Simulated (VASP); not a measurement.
# HfO2 with optB86b-vdW: from relaxation to properties, part 5 of 6

Wanted: the relaxed cell of HfO2 and its properties. The start is a computed cell from the Materials Project.

VASP 6.6.1; optB86b-vdW; plane waves and PAW (Hf_pv, O).

So far, gap on the k-mesh (eV): step 2 (relaxing cell and atoms (optB86b-vdW)) 4.40; step 5 (density of states (optB86b-vdW)) 4.39; step 6 (volume scan with optB86b-vdW) 4.62; step 7 (volume scan with optB86b-vdW (run 2)) 4.54.

## (11) Volume scan with optB86b-vdW (run 6)

Input file INCAR:

```
SYSTEM = HfO2
PREC = Accurate
ENCUT = 520
EDIFF = 1E-06
NELM = 100
ISMEAR = 0
SIGMA = 0.05
LREAL = .FALSE.
ALGO = Normal
GGA = MK
AGGAC = 0
LUSE_VDW = .TRUE.
PARAM1 = 0.1234
PARAM2 = 1
LASPH = .TRUE.
NBANDS = 56
LORBIT = 11
LWAVE = .FALSE.
LCHARG = .FALSE.
KPAR = 8
ISIF = 2
```

Input file POSCAR:

```
HfO2
1.0
    5.3033177548      0.0000000000      0.0000000000
    0.0000000000      5.0860985430      0.0000000000
    0.0000000000      0.0000000000      5.1125396054
Hf O
4 8
Direct
    0.0333159169      0.2678275176      0.2424384740
    0.4666840831      0.2678275176      0.7424384740
    0.5333159169      0.7321724824      0.2424384740
    0.9666840831      0.7321724824      0.7424384740
    0.3688506979      0.0728755055      0.3782331882
    0.1311493021      0.0728755055      0.8782331882
    0.7354006464      0.4586941776      0.4923283378
    0.7645993536      0.4586941776      0.9923283378
    0.2645993536      0.5413058224      0.9923283378
    0.2354006464      0.5413058224      0.4923283378
    0.8688506979      0.9271244945      0.3782331882
    0.6311493021      0.9271244945      0.8782331882
```

Input file KPOINTS:

```
Automatic mesh
0
Gamma
5 5 5
0 0 0
```

Potentials, in the order of the species: Hf_pv and O (PBE family, release 64).

On the command line:

```
$ mpirun -np 8 vasp_std
```

Log:

```text
[... set-up lines as in an earlier step ...]
 entering main loop
       N       E                     dE             d eps       ncg     rms          rms(c)
DAV:   1     0.574959772612E+03    0.57496E+03   -0.50325E+04  3024   0.157E+03
DAV:   2    -0.891042493162E+02   -0.66406E+03   -0.64499E+03  3768   0.404E+02
DAV:   3    -0.122736102482E+03   -0.33632E+02   -0.33502E+02  3560   0.827E+01
DAV:   4    -0.123169263720E+03   -0.43316E+00   -0.43232E+00  3832   0.103E+01
[...]
DAV:  12    -0.101032060126E+03   -0.33496E-04   -0.91694E-05  3752   0.522E-02    0.164E-01
DAV:  13    -0.101032069156E+03   -0.90297E-05   -0.67392E-05  3680   0.354E-02    0.381E-02
DAV:  14    -0.101032069727E+03   -0.57091E-06   -0.90923E-06  3872   0.172E-02
   1 F= -.10103207E+03 E0= -.10103207E+03  d E =-.549392E-15
```

Wall time 67 s (8 MPI ranks of Intel Xeon 6975P-C (Granite Rapids), shared host); peak memory 5.4 GiB; 8.8 min of CPU time.

From OUTCAR (step 11):

```text
  Total       -8.0292261     -8.3247257     -7.6728307      0.0000000      0.0000000      0.0000000
  in kB      -93.2857189    -96.7189134    -89.1450215      0.0000000      0.0000000      0.0000000
  external PRESSURE =     -93.0498846 kB  Pullay stress =       0.0000000 kB

 POSITION                                       TOTAL-FORCE (eV/Angst)
 -----------------------------------------------------------------------------------
      0.17668      1.36220      1.23948         0.068592     -0.108233     -0.053528
      2.47497      1.36220      3.79575        -0.068592     -0.108233     -0.053528
      2.82834      3.72390      1.23948         0.068592      0.108233     -0.053528
      5.12663      3.72390      3.79575        -0.068592      0.108233     -0.053528
      1.95613      0.37065      1.93373        -0.025207     -0.067841      0.018374
      0.69553      0.37065      4.49000         0.025207     -0.067841      0.018374
      3.90006      2.33296      2.51705        -0.078594      0.108678      0.035154
      4.05491      2.33296      5.07332         0.078594      0.108678      0.035154
      1.40325      2.75313      5.07332         0.078594     -0.108678      0.035154
      1.24840      2.75313      2.51705        -0.078594     -0.108678      0.035154
      4.60779      4.71545      1.93373        -0.025207      0.067841      0.018374
      3.34719      4.71545      4.49000         0.025207      0.067841      0.018374
 -----------------------------------------------------------------------------------
    total drift:                                0.000000      0.000000     -0.002564

  FREE ENERGIE OF THE ION-ELECTRON SYSTEM (eV)
  ---------------------------------------------------
  free  energy   TOTEN  =      -101.0320697267 eV

  energy  without entropy=     -101.0320697267  energy(sigma->0) =     -101.03206973

[... 1 part as in an earlier step ...]

[... 2 further parts left out ...]
[key lines of the parts left out:]
E-fermi :   3.3981
```

The pressure falls from -4.87 to -9.30 GPa.

The run ends at a pressure of -9.30 GPa, with forces up to 0.14 eV/Å.

## (12) Volume scan with optB86b-vdW (run 7)

A prediction first. A parabola through the 6 pressures of evenly scaled cells so far, P = 0.05 -260.7 t +575 t² GPa with t = ln(V/V₁) and V₁ the volume at scale 1, gives -13.19 GPa at t = +0.0583.

INCAR is that of step 11.

Changes to POSCAR since step 11:

```diff
@@ -2,5 +2,5 @@
 1.0
-    5.3033177548      0.0000000000      0.0000000000
-    0.0000000000      5.0860985430      0.0000000000
-    0.0000000000      0.0000000000      5.1125396054
+    5.3370977595      0.0000000000      0.0000000000
+    0.0000000000      5.1184949486      0.0000000000
+    0.0000000000      0.0000000000      5.1451044299
 Hf O
```

KPOINTS is that of step 11.

On the command line:

```
$ mpirun -np 8 vasp_std
```

Log:

```text
[... set-up lines as in an earlier step ...]
 entering main loop
       N       E                     dE             d eps       ncg     rms          rms(c)
DAV:   1     0.577629090435E+03    0.57763E+03   -0.50308E+04  3024   0.157E+03
DAV:   2    -0.883323448704E+02   -0.66596E+03   -0.64592E+03  3808   0.402E+02
DAV:   3    -0.122717927786E+03   -0.34386E+02   -0.34256E+02  3560   0.831E+01
DAV:   4    -0.123168348685E+03   -0.45042E+00   -0.44959E+00  3816   0.105E+01
[...]
DAV:  13    -0.100847785673E+03   -0.10051E-04   -0.78112E-05  3696   0.372E-02    0.311E-02
DAV:  14    -0.100847786603E+03   -0.92976E-06   -0.10430E-05  3960   0.181E-02    0.358E-02
DAV:  15    -0.100847787157E+03   -0.55352E-06   -0.15951E-06  2216   0.596E-03
   1 F= -.10084779E+03 E0= -.10084779E+03  d E =-.127110E-13
```

Elapsed: 75 s, on 8 MPI ranks; peak memory 5.5 GiB.

OUTCAR, selected parts (step 12):

```text
  Total      -11.7029404    -12.1556112    -11.1799232      0.0000000      0.0000000      0.0000000
  in kB     -133.4024925   -138.5625137   -127.4405890      0.0000000      0.0000000      0.0000000
  external PRESSURE =    -133.1351984 kB  Pullay stress =       0.0000000 kB

 POSITION                                       TOTAL-FORCE (eV/Angst)
 -----------------------------------------------------------------------------------
      0.17781      1.37087      1.24737         0.099776     -0.159424     -0.077900
      2.49074      1.37087      3.81992        -0.099776     -0.159424     -0.077900
      2.84636      3.74762      1.24737         0.099776      0.159424     -0.077900
      5.15929      3.74762      3.81992        -0.099776      0.159424     -0.077900
      1.96859      0.37301      1.94605        -0.037550     -0.097663      0.028827
      0.69996      0.37301      4.51860         0.037550     -0.097663      0.028827
      3.92491      2.34782      2.53308        -0.111461      0.158114      0.049073
      4.08074      2.34782      5.10563         0.111461      0.158114      0.049073
      1.41219      2.77067      5.10563         0.111461     -0.158114      0.049073
      1.25636      2.77067      2.53308        -0.111461     -0.158114      0.049073
      4.63714      4.74548      1.94605        -0.037550      0.097663      0.028827
      3.36851      4.74548      4.51860         0.037550      0.097663      0.028827
 -----------------------------------------------------------------------------------
    total drift:                               -0.000000      0.000000     -0.002236

  FREE ENERGIE OF THE ION-ELECTRON SYSTEM (eV)
  ---------------------------------------------------
  free  energy   TOTEN  =      -100.8477871566 eV

  energy  without entropy=     -100.8477871566  energy(sigma->0) =     -100.84778716

[... 1 part as in an earlier step ...]

[... 2 further parts left out ...]
[key lines of the parts left out:]
E-fermi :   3.2475
```

The pressure falls from -9.30 to -13.31 GPa. The parabola predicted -13.19 GPa, +0.13 GPa off.

## (13) The series together

Times are for 8 MPI ranks of Intel Xeon 6975P-C (Granite Rapids), shared host. Results by setting:

| no. | volume scale | energy above the lowest point (meV/atom) | pressure (GPa) | gap on the k-mesh (eV) | time | memory (GiB) |
| --- | --- | --- | --- | --- | --- | --- |
| 1 | 0.94 | 37.15 | 18.39 | 4.615 | 65 s | 5.5 |
| 2 | 0.96 | 16.2 | 11.63 | 4.542 | 68 s | 5.4 |
| 3 | 0.98 | 4.11 | 5.540 | 4.469 | 66 s | 5.4 |
| 4 | 1 | 0 | 0.06140 | 4.397 | 69 s | 5.4 |
| 5 | 1.02 | 3.08 | -4.867 | 4.326 | 72 s | 5.5 |
| 6 | 1.04 | 12.62 | -9.305 | 4.255 | 67 s | 5.4 |
| 7 | 1.06 | 27.98 | -13.31 | 4.186 | 75 s | 5.5 |

## (14) Fit for optB86b-vdW

This step: Birch-Murnaghan fit, optB86b-vdW; plane waves and PAW (VASP 6.6.1).

This step runs nothing: it gathers the runs above.

Numbers from this step:

| Item | Value |
| --- | --- |
| pressure derivative of the bulk modulus | 4.272 |
| r.m.s. error of the fit | 3.14e-6 eV/atom |
| minimum inside the sampled range | yes |
| bulk modulus | 258.8 GPa |
| equilibrium volume of the fit | 11.06 Å³/atom |

Energy above the fitted minimum against volume:

| volume (Å³/atom) | energy above the fitted minimum (eV/atom) |
| --- | --- |
| 10.387 | 0.0372 |
| 10.608 | 0.0162 |
| 10.829 | 0.00411 |
| 11.050 | 6.1e-6 |
| 11.271 | 0.00309 |
| 11.492 | 0.0126 |
| 11.713 | 0.0280 |

The fitted volume lies +0.11 % from the relaxed one. At a finite cutoff and mesh the minimum of the energy and the zero of the stress don't quite coincide, and the relaxation stops at a threshold. The atoms bear forces along the scan, since they were held; freeing them would lower the modulus.

[end of part 5 of 6]

[Lines on the potential files, build, host, timing and source positions are cut from VASP's logs without a mark.]

[Logs are printed without paths, hosts, clocks, repeated set-up lines and the standing remarks that a program may print on its own settings, such as how far it seeks lower states.]

[Hosts, paths, dates, database ids (printed as entryN), source tags and the programs' standing remarks are cut or masked in the printed files.]

[A measured line is paired with the nearest computed mode of its activity, which favours agreement.]

[In band tables of VASP the shares of atoms and orbitals are scaled to a sum of 1 inside the atoms' spheres.]
